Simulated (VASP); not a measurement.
The cell holds one Ir (fcc) (111) slab, with vacuum along c, ions free to move until forces fall under 0.03 eV/Å, no reconstruction beyond this cell, dipole correction on.

```yaml
crystal:
  lattice:
    - [2.73780, 0.00000, 0.00000]
    - [-1.36890, 2.37100, 0.00000]
    - [0.00000, 0.00000, 26.30134]
  atoms:
    - { symbol: Ir, position: [0.66667, 0.33333, 0.33211] }
    - { symbol: Ir, position: [0.33333, 0.66667, 0.41527] }
    - { symbol: Ir, position: [0.00000, 0.00000, 0.50000] }
    - { symbol: Ir, position: [0.66667, 0.33333, 0.58473] }
    - { symbol: Ir, position: [0.33333, 0.66667, 0.66789] }
```

The numbers are results of PBE GGA, VASP's PBE PAW potentials (set 64) (plane waves; VASP), not measurements. Run with 400 eV cut-off, 12×12×1 Γ-centred mesh, first-order Methfessel-Paxton smearing of 0.10 eV, potentials Ir.

Unless said otherwise, spin-orbit coupling is left out, though it shifts the bands of the heavy elements here.

```json
{
  "surface_energy": "2.27 J/m^2",
  "work_function": "5.53 eV",
  "band gap (on the k-mesh)": "none (metal, semimetal or under 0.01 eV)"
}
```

Measured: work function 5.78 eV (computed value off by -0.25 eV), as given by Richard Tran et al., Surface Science (2019), arXiv:1902.07811.

The cell is a thin slab with vacuum, built from Ir (fcc): (111) face.
